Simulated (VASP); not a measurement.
# TiTeS (P3m1) in VASP: notebook, part 2 of 3

VASP 6.6.1. Earlier steps stand in the parts before.

## 3. Single point, r2SCAN

This run uses another cell than the first one, of 25.68 Å³/atom.

File POSCAR:

```
TiTeS
1.0
    3.6625852882      0.0000000000      0.0000000000
   -1.8312931523      3.1718925042      0.0000000000
    0.0000000000      0.0000000000      6.6325818365
Ti Te S
1 1 1
Direct
    0.3333333333      0.6666666667      0.0332650000
    0.0000000000      0.0000000000      0.7470100000
    0.6666666667      0.3333333333      0.2197240000
```

File INCAR.step1:

```
ALGO     = Normal         # electronic algorithm
EDIFF    = 1E-5           # SCF threshold, eV
ENCUT    = 550            # plane-wave cutoff, eV
GGA      = PE             # functional
GGA_COMPAT= F            
ISMEAR   = -1             # smearing method
LASPH    = T              # aspherical terms in the spheres
LCHARG   = F              # write CHGCAR
LREAL    = F              # projectors in reciprocal space
LWAVE    = T              # write WAVECAR
NBANDS   = 19             # bands
NELM     = 120            # most SCF steps
PREC     = Accurate       # precision mode
SIGMA    = 0.05           # smearing width, eV
```

File INCAR.step2:

```
ALGO     = Normal         # electronic algorithm
EDIFF    = 1E-6           # SCF threshold, eV
ENCUT    = 550            # plane-wave cutoff, eV
GGA_COMPAT= F            
ISIF     = 2              # what is computed and relaxed
ISMEAR   = -1             # smearing method
ISTART   = 1            
LASPH    = T              # aspherical terms in the spheres
LCHARG   = F              # write CHGCAR
LMIXTAU  = T            
LREAL    = F              # projectors in reciprocal space
LWAVE    = F              # write WAVECAR
METAGGA  = R2SCAN         # meta-GGA
NBANDS   = 19             # bands
NELM     = 120            # most SCF steps
PREC     = Accurate       # precision mode
SIGMA    = 0.05           # smearing width, eV
```

File KPOINTS:

```
k-points
0
Gamma
  6 6 4
```

Potentials or basis: VASP PAW PBE potentials, release 64 (Ti_sv, Te, S).

Started as:

```sh
cat potpaw_PBE.64/Ti_sv/POTCAR potpaw_PBE.64/Te/POTCAR potpaw_PBE.64/S/POTCAR > POTCAR
cp INCAR.step1 INCAR
mpirun -np 1 vasp_std > vasp.out
cp INCAR.step2 INCAR
mpirun -np 1 vasp_std > vasp.out
```

OUTCAR:

```text
EDIFF = 1E-6
   ENCUT = 550
   ISIF = 2
   ISMEAR = -1
   ISTART = 1
   LASPH = T
   LREAL = F
   METAGGA = R2SCAN
   NELM = 120
   PREC = Accurate

 ion  position               nearest neighbor table
   1  0.333  0.667  0.033-   3 2.45   3 2.45   3 2.45   2 2.84   2 2.84   2 2.84
   2  0.000  0.000  0.747-   1 2.84   1 2.84   1 2.84
   3  0.667  0.333  0.220-   1 2.45   1 2.45   1 2.45

  LATTYP: Found a hexagonal cell.
[... 719 lines left out ...]

  FORCE on cell =-STRESS in cart. coord.  units (eV):
  Direction    XX          YY          ZZ          XY          YZ          ZX
  --------------------------------------------------------------------------------------
  -------------------------------------------------------------------------------------
  Total       -1.6481525     -1.6481531     -1.4502903      0.0000003      0.0000000      0.0000000
  in kB      -34.2703985    -34.2704115    -30.1562056      0.0000055      0.0000000      0.0000000
  external PRESSURE =     -32.8990052 kB  Pullay stress =       0.0000000 kB

 VOLUME and BASIS-vectors are now :
 -----------------------------------------------------------------------------
  energy-cutoff  :      550.00
  volume of cell :       77.05
      direct lattice vectors                 reciprocal lattice vectors
     3.662585288  0.000000000  0.000000000     0.273031185  0.157634642  0.000000000
    -1.831293152  3.171892504  0.000000000     0.000000000  0.315269196  0.000000000
     0.000000000  0.000000000  6.632581836     0.000000000  0.000000000  0.150770850

 POSITION                                       TOTAL-FORCE (eV/Angst)
 -----------------------------------------------------------------------------------
     -0.00000      2.11460      0.22063         0.000000     -0.000000     -0.009036
      0.00000      0.00000      4.95460        -0.000000     -0.000000      0.445272
      1.83129      1.05730      1.45734         0.000000      0.000000     -0.436237
 -----------------------------------------------------------------------------------
    total drift:                               -0.000001     -0.000002      0.002766

  FREE ENERGIE OF THE ION-ELECTRON SYSTEM (eV)
  ---------------------------------------------------
  free  energy   TOTEN  =       -49.8933974673 eV

  energy  without entropy=      -49.8807526703  energy(sigma->0) =      -49.88707507
```

OUTCAR.step1:

```text
EDIFF = 1E-5
   ENCUT = 550
   GGA = PE
   ISMEAR = -1
   LASPH = T
[... 749 lines left out ...]
     -0.00000      2.11460      0.22063         0.000000     -0.000000      0.131385
      0.00000      0.00000      4.95460        -0.000000     -0.000000      0.266086
      1.83129      1.05730      1.45734         0.000000      0.000000     -0.397471
 -----------------------------------------------------------------------------------
    total drift:                               -0.000001     -0.000002      0.001117

  FREE ENERGIE OF THE ION-ELECTRON SYSTEM (eV)
  ---------------------------------------------------
  free  energy   TOTEN  =       -18.1372936626 eV

  energy  without entropy=      -18.1248585283  energy(sigma->0) =      -18.13107610
```

It took 2.5 min on 1 thread of Intel Xeon 8481C, shared host; peak memory 0.23 GiB.

What came out:

```
Free energy            : -49.8934 eV
Pressure               : -3.3 GPa
Largest force          : 0.445 eV/Å
Band gap on the k mesh : zero (bands 12 and 13 overlap by 0.16 eV)
```

Forces on the atoms (eV/Å):
```
Ti   0.000  0.000 -0.009
Te   0.000  0.000  0.445
S    0.000  0.000 -0.436
```

Levels at points of the mesh, in eV from the Fermi level:
```csv
k point,band 8,band 9,band 10,band 11,band 12,band 13,band 14,band 15,band 16,band 17
"(0.00, 0.00, 0.00)",-3.40,-3.40,-1.29,0.14,0.14,0.62,0.62,0.99,3.07,3.07
"(0.50, 0.00, 0.00)",-4.44,-3.38,-3.37,-2.54,-1.22,0.07,0.99,1.26,2.51,2.87
"(0.00, 0.00, 0.50)",-3.39,-3.39,-2.80,0.13,0.13,0.55,0.55,1.14,3.21,3.21
"(0.50, 0.00, 0.50)",-4.80,-3.41,-3.11,-2.06,-1.13,-0.02,1.00,1.22,2.64,2.86
```

Caveat: the cell stands under tension; the PAW data sets were made with another functional, which shifts forces and pressure a little; spin-orbit coupling is left out, which moves the levels of the heavy elements.

## 4. Single point, r2SCAN

This run uses another cell than the first one, of 25.07 Å³/atom.

File POSCAR:

```
TiTeS
1.0
    3.6332833506      0.0000000000      0.0000000000
   -1.8166421794      3.1465162771      0.0000000000
    0.0000000000      0.0000000000      6.5795189086
Ti Te S
1 1 1
Direct
    0.3333333333      0.6666666667      0.0332650000
    0.0000000000      0.0000000000      0.7470100000
    0.6666666667      0.3333333333      0.2197240000
```

File INCAR.step1:

```
SYSTEM = TiTeS
  ALGO = Normal
  EDIFF = 1E-5
  ENCUT = 550
  GGA = PE
  GGA_COMPAT = .False.
  ISMEAR = -1
  LASPH = .True.
  LCHARG = .False.
  LREAL = .False.
  LWAVE = .True.
  NBANDS = 19
  NELM = 120
  PREC = Accurate
  SIGMA = 0.05
```

File INCAR.step2:

```
SYSTEM = TiTeS
  ALGO = Normal
  EDIFF = 1E-6
  ENCUT = 550
  GGA_COMPAT = .False.
  ISIF = 2
  ISMEAR = -1
  ISTART = 1
  LASPH = .True.
  LCHARG = .False.
  LMIXTAU = .True.
  LREAL = .False.
  LWAVE = .False.
  METAGGA = R2SCAN
  NBANDS = 19
  NELM = 120
  PREC = Accurate
  SIGMA = 0.05
```

File KPOINTS:

```
k-points
0
Gamma
  6 6 4
  0 0 0
```

Started as:

```sh
cat potpaw_PBE.64/Ti_sv/POTCAR potpaw_PBE.64/Te/POTCAR potpaw_PBE.64/S/POTCAR > POTCAR
cp INCAR.step1 INCAR
mpirun -np 1 vasp_std > vasp.out
cp INCAR.step2 INCAR
mpirun -np 1 vasp_std > vasp.out
```

Wall time 2.7 min (1 thread of Intel Xeon (Emerald Rapids), shared host); peak memory 0.22 GiB.

Results (log left out):

```
Free energy            : -49.9218 eV
Pressure               : -1.7 GPa
Largest force          : 0.227 eV/Å
Band gap on the k mesh : zero (bands 12 and 13 overlap by 0.18 eV)
```

Forces in eV/Å, atoms in the order of the input:
```
Ti   0.000  0.000 -0.012
Te   0.000  0.000  0.227
S    0.000  0.000 -0.215
```

Stress tensor (GPa, compression positive):
```
-1.79  0.00  0.00
 0.00 -1.79  0.00
 0.00  0.00 -1.49
```

Levels at points of the mesh, in eV from the Fermi level:
```
           k point  band 8  band 9  band 10  band 11  band 12  band 13  band 14  band 15  band 16  band 17
(0.00, 0.00, 0.00)   -3.46   -3.46    -1.30     0.15     0.15     0.68     0.68     1.02     3.19     3.19
(0.50, 0.00, 0.00)   -4.53   -3.44    -3.43    -2.59    -1.23     0.08     1.04     1.32     2.59     2.99
(0.00, 0.00, 0.50)   -3.45   -3.45    -2.87     0.14     0.14     0.60     0.60     1.20     3.34     3.34
(0.50, 0.00, 0.50)   -4.91   -3.46    -3.17    -2.08    -1.13    -0.03     1.05     1.27     2.74     2.97
```

Caveat: the PAW data sets were made with another functional, which shifts forces and pressure a little; spin-orbit coupling is left out, which moves the levels of the heavy elements.

[end of part 2 of 3]
